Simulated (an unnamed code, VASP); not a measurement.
## CsPbBr3: VASP beside the unnamed code

Aim: how closely do two programs agree when they are given the same cell, functional and k mesh? The cell is taken from a series of runs on this material, whose earlier steps may have relaxed, scaled, displaced or heated it; both programs get it as it stands.

Main program and level: unnamed code; plane waves, with VASP 6.6.1 beside it; LDA.

**1. The starting structure**

Symmetry: Pm-3m, No. 221, cubic system. Conventional cell: a = 5.870 Å, b = 5.870 Å, c = 5.870 Å, α = 90.00°, β = 90.00°, γ = 90.00°. Cs has 12 Br at 4.15 Å nearest. Nearest to Pb lie 6 Br at 2.94 Å. Br has 2 Pb at 2.94 Å and 4 Cs at 4.15 Å nearest. Farther neighbours and most contacts between anions are not listed.

**2. VASP: elastic constants, LDA**

Elastic constants are differences of stresses under small strains, so they test the stress and the mesh.

Lines of VASP's logs that name or quote its potential files are left out.

INCAR

```
SYSTEM = CsPbBr3
PREC = Accurate
ENCUT = 500
EDIFF = 1E-08
NELM = 120
ISMEAR = 0
SIGMA = 0.02
LREAL = .FALSE.
ALGO = Normal
GGA = CA
NBANDS = 28
LORBIT = 11
LWAVE = .FALSE.
LCHARG = .FALSE.
ISIF = 3
IBRION = 6
NFREE = 2
POTIM = 0.015
NSW = 1
LASPH = .TRUE.
GGA_COMPAT = .FALSE.
EFERMI = MIDGAP
KPAR = 2
```

POSCAR

```
CsPbBr3
1.0
    5.8700000000      0.0000000000      0.0000000000
    0.0000000000      5.8700000000      0.0000000000
    0.0000000000      0.0000000000      5.8700000000
Cs Pb Br
1 1 3
Direct
    0.0000000000      0.0000000000      0.0000000000
    0.5000000000      0.5000000000      0.5000000000
    0.0000000000      0.5000000000      0.5000000000
    0.5000000000      0.0000000000      0.5000000000
    0.5000000000      0.5000000000      0.0000000000
```

KPOINTS

```
Automatic mesh
0
Gamma
4 4 4
0 0 0
```

PAW data sets: Cs_sv, Pb_d and Br (LDA family, release 64).

Command:

```bash
mpirun -np 2 vasp_std
```

Numbers of over 12 decimals in the logs are rounded to 6 here.

Output:

```text
[banner, memory and clock lines left out]
running    2 mpi-ranks, on    1 nodes
 distrk:  each k-point on    1 cores,    2 groups
 distr:  one band on    1 cores,    1 groups

 POSCAR found type information on POSCAR CsPbBr
 POSCAR found :  3 types and       5 ions
 LDA part: xc-table for (Slater(with rela. corr.)+CA(PZ))
 , standard interpolation
 POSCAR, INCAR and KPOINTS ok, starting setup
 FFT: planning ... GRIDC
 FFT: planning ... GRID_SOFT
 FFT: planning ... GRID
 WAVECAR not read
 entering main loop
       N       E                     dE             d eps       ncg     rms          rms(c)
DAV:   1     0.384026553382E+03    0.38403E+03   -0.18313E+04   560   0.135E+03
DAV:   2     0.276248414274E+02   -0.35640E+03   -0.34316E+03   676   0.308E+02
DAV:   3    -0.166847768351E+02   -0.44310E+02   -0.43980E+02   688   0.118E+02
DAV:   4    -0.182993177631E+02   -0.16145E+01   -0.16087E+01   716   0.295E+01
DAV:   5    -0.183459527297E+02   -0.46635E-01   -0.46607E-01   700   0.424E+00    0.418E+00
DAV:   6    -0.178403144709E+02    0.50564E+00   -0.85020E-01   804   0.908E+00    0.248E+00
DAV:   7    -0.177791290783E+02    0.61185E-01   -0.38306E-01   820   0.356E+00    0.956E-01
DAV:   8    -0.177770868699E+02    0.20422E-02   -0.51348E-02   788   0.180E+00    0.158E-01
DAV:   9    -0.177757338066E+02    0.13531E-02   -0.76901E-03   804   0.690E-01    0.843E-02
DAV:  10    -0.177757417224E+02   -0.79158E-05   -0.63786E-04   716   0.160E-01    0.275E-02
DAV:  11    -0.177757474692E+02   -0.57468E-05   -0.65773E-05   788   0.500E-02    0.744E-03
DAV:  12    -0.177757452951E+02    0.21741E-05   -0.11935E-05   756   0.391E-02    0.309E-03
DAV:  13    -0.177757452820E+02    0.13084E-07   -0.13123E-06   740   0.666E-03    0.247E-03
DAV:  14    -0.177757451683E+02    0.11368E-06   -0.57507E-07   728   0.730E-03    0.230E-04
DAV:  15    -0.177757451705E+02   -0.21837E-08   -0.37890E-08   644   0.154E-03
   1 F= -.17775745E+02 E0= -.17775745E+02  d E =0.000000E+00
[... from here on, the cycles between the ionic steps are left out ...]
   2 F= -.17749877E+02 E0= -.17749877E+02  d E =0.000000E+00
   3 F= -.17787158E+02 E0= -.17787158E+02  d E =0.000000E+00
  13 F= -.17775215E+02 E0= -.17775215E+02  d E =0.000000E+00
  14 F= -.17775760E+02 E0= -.17775760E+02  d E =0.000000E+00
  15 F= -.17775760E+02 E0= -.17775760E+02  d E =0.000000E+00
  16 F= -.17775559E+02 E0= -.17775559E+02  d E =0.000000E+00
  17 F= -.17775559E+02 E0= -.17775559E+02  d E =0.000000E+00
  18 F= -.17775532E+02 E0= -.17775532E+02  d E =0.000000E+00
  19 F= -.17775532E+02 E0= -.17775532E+02  d E =0.000000E+00
  20 F= -.17775750E+02 E0= -.17775750E+02  d E =0.000000E+00
 Finite differences progress:
  Degree of freedom:  10/ 10
  Displacement:        1/  2
  Total:              19/ 20
 bond charge predicted
       N       E                     dE             d eps       ncg     rms          rms(c)
DAV:   1    -0.177728255019E+02    0.29249E-02   -0.94122E-01  1580   0.306E+00    0.244E-01
DAV:   2    -0.177758313173E+02   -0.30058E-02   -0.32439E-02  1664   0.647E-01    0.104E-01
DAV:   3    -0.177758002727E+02    0.31045E-04   -0.50203E-04  1976   0.128E-01    0.772E-02
DAV:   4    -0.177757480545E+02    0.52218E-04   -0.28432E-04  1760   0.595E-02    0.262E-02
DAV:   5    -0.177757511871E+02   -0.31327E-05   -0.39495E-05  1744   0.237E-02    0.100E-02
DAV:   6    -0.177757509547E+02    0.23243E-06   -0.17920E-06  1896   0.551E-03    0.374E-03
DAV:   7    -0.177757504127E+02    0.54199E-06   -0.32963E-06  1828   0.647E-03    0.264E-03
DAV:   8    -0.177757504381E+02   -0.25404E-07   -0.39975E-07  1736   0.254E-03    0.164E-03
DAV:   9    -0.177757504348E+02    0.32892E-08   -0.22966E-08  1680   0.644E-04
  21 F= -.17775750E+02 E0= -.17775750E+02  d E =0.000000E+00
 Finite differences progress:
  Degree of freedom:  10/ 10
  Displacement:        2/  2
  Total:              20/ 20
```

Parts of OUTCAR (step 2):

```text
ion  position               nearest neighbor table
   1  0.000  0.000  0.000-
   2  0.500  0.500  0.500-   3 2.94   4 2.94   5 2.94   5 2.94   4 2.94   3 2.94
   3  0.000  0.500  0.500-   2 2.94   2 2.94
   4  0.500  0.000  0.500-   2 2.94   2 2.94
   5  0.500  0.500  0.000-   2 2.94   2 2.94

  LATTYP: Found a simple cubic cell.
 ALAT       =     5.8700000000

 Subroutine GETGRP returns: Found 48 space group operations
 (whereof 48 operations were pure point group operations)

The static configuration has the point symmetry O_h .

 Found     10 irreducible k-points:

   k-points           NKPTS =     10   k-points in BZ     NKDIM =     10   number of bands    NBANDS=     28

   dimension x,y,z NGX =    48 NGY =   48 NGZ =   48
   dimension x,y,z NGXF=    96 NGYF=   96 NGZF=   96

   ENCUT  =  500.0 eV  36.75 Ry    6.06 a.u.  10.70 10.70 10.70*2*pi/ulx,y,z

   NELECT =      44.0000    total number of electrons

 k-points in reciprocal lattice and weights: Automatic mesh
   0.00000000  0.00000000  0.00000000       0.016
   0.25000000  0.00000000  0.00000000       0.094
   0.50000000  0.00000000  0.00000000       0.047
   0.25000000  0.25000000  0.00000000       0.188
   0.50000000  0.25000000  0.00000000       0.188
   0.50000000  0.50000000  0.00000000       0.047
   0.25000000  0.25000000  0.25000000       0.125
   0.50000000  0.25000000  0.25000000       0.188
   0.50000000  0.50000000  0.25000000       0.094
   0.50000000  0.50000000  0.50000000       0.016

 average (electrostatic) potential at core
       1 -48.7995       2 -96.0461       3 -70.0274       4 -70.0274       5 -70.0274

 E-fermi :   1.8240

 k-point     1 :       0.0000    0.0000    0.0000
  band No.  band energies     occupation
    ...
     18      -0.9984      2.00000
     19      -0.9984      2.00000
     20      -0.8783      2.00000
     21      -0.8782      2.00000
     22      -0.8782      2.00000
     23       3.8108      0.00000
     24       4.9968      0.00000
     25       4.9969      0.00000
     26       5.8037      0.00000
     27       5.8040      0.00000
    ...

 k-point     2 :       0.2500    0.0000    0.0000
  band No.  band energies     occupation
    ...
     18      -1.0696      2.00000
     19      -1.0647      2.00000
     20      -0.9409      2.00000
     21      -0.9408      2.00000
     22      -0.8658      2.00000
     23       4.4044      0.00000
     24       5.2785      0.00000
     25       5.4304      0.00000
     26       5.4593      0.00000
     27       6.0096      0.00000
    ...

 k-point     3 :       0.5000    0.0000    0.0000
  band No.  band energies     occupation
    ...
     18      -1.1517      2.00000
     19      -1.1368      2.00000
     20      -0.9928      2.00000
     21      -0.9928      2.00000
     22      -0.2832      2.00000
     23       3.5813      0.00000
     24       5.3179      0.00000
     25       5.9070      0.00000
     26       6.0593      0.00000
     27       6.3162      0.00000
    ...

  Total       -1.2743570     -1.2732195     -1.2735647      0.0000000      0.0000000      0.0000000
  in kB      -10.0945595    -10.0855490    -10.0882836      0.0000000      0.0000000      0.0000000
  external PRESSURE =     -10.0894640 kB  Pullay stress =       0.0000000 kB

  energy-cutoff  :      500.00
  volume of cell :      202.26
      direct lattice vectors                 reciprocal lattice vectors
     5.870000000  0.000000000  0.000000000     0.170357751  0.000000000  0.000000000
     0.000000000  5.870000000  0.000000000     0.000000000  0.170357751  0.000000000
     0.000000000  0.000000000  5.870000000     0.000000000  0.000000000  0.170357751

[...]
YZ           0.0000      0.0000      0.0000      0.0000     37.5116      0.0000
 ZX          -0.0000      0.0000      0.0000      0.0000      0.0000     37.5116
 --------------------------------------------------------------------------------

 Eigenvectors and eigenvalues of the dynamical matrix
 ----------------------------------------------------

   1 f  =    2.716455 THz    17.067987 2PiTHz   90.611171 cm-1    11.234348 meV
             X         Y         Z           dx          dy          dz
      0.000000  0.000000  0.000000    -0.021944   -0.000417    0.000000
      2.935000  2.935000  2.935000    -0.468924   -0.008917   -0.000000
      0.000000  2.935000  2.935000     0.880216   -0.000901    0.000000
      2.935000  0.000000  2.935000    -0.047364    0.016738   -0.000000
      2.935000  2.935000  0.000000    -0.047364   -0.000901   -0.000000

   2 f  =    2.716455 THz    17.067987 2PiTHz   90.611171 cm-1    11.234348 meV
             X         Y         Z           dx          dy          dz
      0.000000  0.000000  0.000000     0.000000   -0.000000   -0.021948
      2.935000  2.935000  2.935000     0.000000   -0.000000   -0.469009
      0.000000  2.935000  2.935000    -0.000000   -0.000000   -0.047372
      2.935000  0.000000  2.935000     0.000000    0.000000   -0.047372
      2.935000  2.935000  0.000000     0.000000   -0.000000    0.880375

   3 f  =    2.716455 THz    17.067987 2PiTHz   90.611171 cm-1    11.234348 meV
             X         Y         Z           dx          dy          dz
      0.000000  0.000000  0.000000    -0.000417    0.021944    0.000000
      2.935000  2.935000  2.935000    -0.008917    0.468924    0.000000
      0.000000  2.935000  2.935000     0.016738    0.047364   -0.000000
      2.935000  0.000000  2.935000    -0.000901   -0.880216   -0.000000
      2.935000  2.935000  0.000000    -0.000901    0.047364    0.000000

   4 f  =    0.916776 THz     5.760275 2PiTHz   30.580362 cm-1     3.791480 meV
             X         Y         Z           dx          dy          dz
      0.000000  0.000000  0.000000    -0.108450    0.167673   -0.417010
      2.935000  2.935000  2.935000     0.151162   -0.233710    0.581245
      0.000000  2.935000  2.935000     0.068277    0.137180   -0.341173
      2.935000  0.000000  2.935000    -0.088727   -0.105563   -0.341173
      2.935000  2.935000  0.000000    -0.088727    0.137180    0.262538

   5 f  =    0.916776 THz     5.760275 2PiTHz   30.580362 cm-1     3.791480 meV
             X         Y         Z           dx          dy          dz
      0.000000  0.000000  0.000000     0.258403   -0.327732   -0.198978
      2.935000  2.935000  2.935000    -0.360173    0.456806    0.277343
      0.000000  2.935000  2.935000    -0.162684   -0.268131   -0.162792
      2.935000  0.000000  2.935000     0.211411    0.206332   -0.162792
      2.935000  2.935000  0.000000     0.211411   -0.268131    0.125271

   6 f  =    0.916776 THz     5.760275 2PiTHz   30.580362 cm-1     3.791480 meV
             X         Y         Z           dx          dy          dz
      0.000000  0.000000  0.000000     0.367749    0.279732    0.016837
      2.935000  2.935000  2.935000    -0.512583   -0.389902   -0.023469
      0.000000  2.935000  2.935000    -0.231525    0.228861    0.013775
      2.935000  0.000000  2.935000     0.300871   -0.176112    0.013775
      2.935000  2.935000  0.000000     0.300871    0.228861   -0.010600

   7 f  =    0.006928 THz     0.043533 2PiTHz    0.231109 cm-1     0.028654 meV
             X         Y         Z           dx          dy          dz
      0.000000  0.000000  0.000000    -0.223676   -0.095478   -0.396387
      2.935000  2.935000  2.935000    -0.290436   -0.123975   -0.514694
      0.000000  2.935000  2.935000    -0.179655   -0.076761   -0.318682
      2.935000  0.000000  2.935000    -0.179829   -0.076687   -0.318682
      2.935000  2.935000  0.000000    -0.179829   -0.076761   -0.318375

   8 f  =    0.006928 THz     0.043533 2PiTHz    0.231109 cm-1     0.028654 meV
             X         Y         Z           dx          dy          dz
      0.000000  0.000000  0.000000    -0.389890    0.182340    0.176090
      2.935000  2.935000  2.935000    -0.506258    0.236762    0.228647
      0.000000  2.935000  2.935000    -0.313156    0.146595    0.141571
      2.935000  0.000000  2.935000    -0.313459    0.146454    0.141571
      2.935000  2.935000  0.000000    -0.313459    0.146595    0.141434

   9 f  =    0.006928 THz     0.043533 2PiTHz    0.231109 cm-1     0.028654 meV
             X         Y         Z           dx          dy          dz
      0.000000  0.000000  0.000000    -0.119266   -0.417020    0.167748
      2.935000  2.935000  2.935000    -0.154862   -0.541486    0.217816
      0.000000  2.935000  2.935000    -0.095793   -0.335271    0.134864
      2.935000  0.000000  2.935000    -0.095886   -0.334947    0.134864
      2.935000  2.935000  0.000000    -0.095886   -0.335271    0.134734

  10 f/i=    0.503062 THz     3.160834 2PiTHz   16.780354 cm-1     2.080498 meV
             X         Y         Z           dx          dy          dz
      0.000000  0.000000  0.000000    -0.000000    0.000000   -0.000000
      2.935000  2.935000  2.935000    -0.000000   -0.000000   -0.000000
      0.000000  2.935000  2.935000     0.000000   -0.053631   -0.639586
      2.935000  0.000000  2.935000    -0.296738   -0.000000    0.639586
      2.935000  2.935000  0.000000     0.296738    0.053631   -0.000000

  11 f/i=    0.503062 THz     3.160834 2PiTHz   16.780354 cm-1     2.080498 meV
             X         Y         Z           dx          dy          dz
      0.000000  0.000000  0.000000     0.000000   -0.000000   -0.000000
      2.935000  2.935000  2.935000    -0.000000   -0.000000   -0.000000
      0.000000  2.935000  2.935000    -0.000000   -0.703723    0.066944
      2.935000  0.000000  2.935000    -0.017102   -0.000000   -0.066944
      2.935000  2.935000  0.000000     0.017102    0.703723   -0.000000

  12 f/i=    0.503062 THz     3.160834 2PiTHz   16.780354 cm-1     2.080498 meV
             X         Y         Z           dx          dy          dz
      0.000000  0.000000  0.000000    -0.000000   -0.000000   -0.000000
      2.935000  2.935000  2.935000    -0.000000    0.000000    0.000000
      0.000000  2.935000  2.935000    -0.000000   -0.043562   -0.294021
      2.935000  0.000000  2.935000     0.641603    0.000000    0.294021
      2.935000  2.935000  0.000000    -0.641603    0.043562    0.000000

  13 f/i=    0.851028 THz     5.347165 2PiTHz   28.387232 cm-1     3.519567 meV
             X         Y         Z           dx          dy          dz
      0.000000  0.000000  0.000000     0.295532    0.694361    0.000124
      2.935000  2.935000  2.935000     0.003556    0.008356    0.000001
      0.000000  2.935000  2.935000    -0.010274   -0.426523   -0.000076
      2.935000  0.000000  2.935000    -0.181536   -0.024140   -0.000076
      2.935000  2.935000  0.000000    -0.181536   -0.426523   -0.000004

  14 f/i=    0.851028 THz     5.347165 2PiTHz   28.387232 cm-1     3.519567 meV
             X         Y         Z           dx          dy          dz
      0.000000  0.000000  0.000000    -0.014572    0.006068    0.754471
      2.935000  2.935000  2.935000    -0.000175    0.000073    0.009079
      0.000000  2.935000  2.935000     0.000507   -0.003727   -0.463446
      2.935000  0.000000  2.935000     0.008951   -0.000211   -0.463446
      2.935000  2.935000  0.000000     0.008951   -0.003727   -0.026229

  15 f/i=    0.851028 THz     5.347165 2PiTHz   28.387232 cm-1     3.519567 meV
             X         Y         Z           dx          dy          dz
      0.000000  0.000000  0.000000     0.694208   -0.295470    0.015785
      2.935000  2.935000  2.935000     0.008354   -0.003556    0.000190
      0.000000  2.935000  2.935000    -0.024134    0.181497   -0.009696
      2.935000  0.000000  2.935000    -0.426429    0.010272   -0.009696
      2.935000  2.935000  0.000000    -0.426429    0.181497   -0.000549

 ELASTIC MODULI CONTR FROM IONIC RELAXATION (kBar)
 Direction    XX          YY          ZZ          XY          YZ          ZX
 --------------------------------------------------------------------------------
 XX           0.0000      0.0000      0.0000      0.0000      0.0000      0.0000
 YY           0.0000      0.0000      0.0000      0.0000      0.0000      0.0000
 ZZ           0.0000      0.0000      0.0000      0.0000      0.0000      0.0000
 XY           0.0000      0.0000      0.0000      0.0000      0.0000      0.0000
 YZ           0.0000      0.0000      0.0000      0.0000      0.0000      0.0000
 ZX           0.0000      0.0000      0.0000      0.0000      0.0000      0.0000
 --------------------------------------------------------------------------------

 TOTAL ELASTIC MODULI (kBar)
 Direction    XX          YY          ZZ          XY          YZ          ZX
 --------------------------------------------------------------------------------
 XX         519.8439     63.7094     63.7094      0.0000      0.0000     -0.0000
 YY          63.7094    519.8439     63.7094      0.0000      0.0000      0.0000
 ZZ          63.7094     63.7094    519.8439      0.0000      0.0000      0.0000
 XY           0.0000      0.0000      0.0000     37.5116      0.0000      0.0000
 YZ           0.0000      0.0000      0.0000      0.0000     37.5116      0.0000
 ZX          -0.0000      0.0000      0.0000      0.0000      0.0000     37.5116
 --------------------------------------------------------------------------------

 total charge
# of ion       s       p       d       tot
------------------------------------------
    1        1.825   4.686   0.013   6.524
    2        1.500   0.491   9.849  11.840
    3        1.612   3.234   0.008   4.854
    4        1.612   3.234   0.008   4.854
    5        1.612   3.234   0.008   4.854
--------------------------------------------------
tot          8.162  14.880   9.886  32.927

[... 3 further parts left out ...]
```

CONTCAR:

```
CsPbBr3
   1.00000000000000
     5.8700000000000001    0.0000000000000000    0.0000000000000000
     0.0000000000000000    5.8700000000000001    0.0000000000000000
     0.0000000000000000    0.0000000000000000    5.8700000000000001
  Cs              Pb              Br
     1     1     3
Direct
     0.0000000000000000    0.0000000000000000    0.0000000000000000
     0.5000000000000000    0.5000000000000000    0.5000000000000000
     0.0000000000000000    0.4974446337308347    0.5000000000000000
     0.5000000000000000    0.0000000000000000    0.5000000000000000
     0.5000000000000000    0.5000000000000000    0.0000000000000000
```

Levels, forces or a CONTCAR printed for this step are those of its last displaced cell, not of the structure at rest.

(Part 1 of 2 ends here.)

[Lines on the potential files, build, host, timing and source positions are cut from VASP's logs without a mark.]

[Logs are printed without paths, hosts, clocks, repeated set-up lines and the standing remarks that a program may print on its own settings, such as how far it seeks lower states.]

[Hosts, paths, dates, database ids (printed as entryN), source tags and the programs' standing remarks are cut or masked in the printed files.]

[VASP runs that did not converge can be left out without a line of their own.]
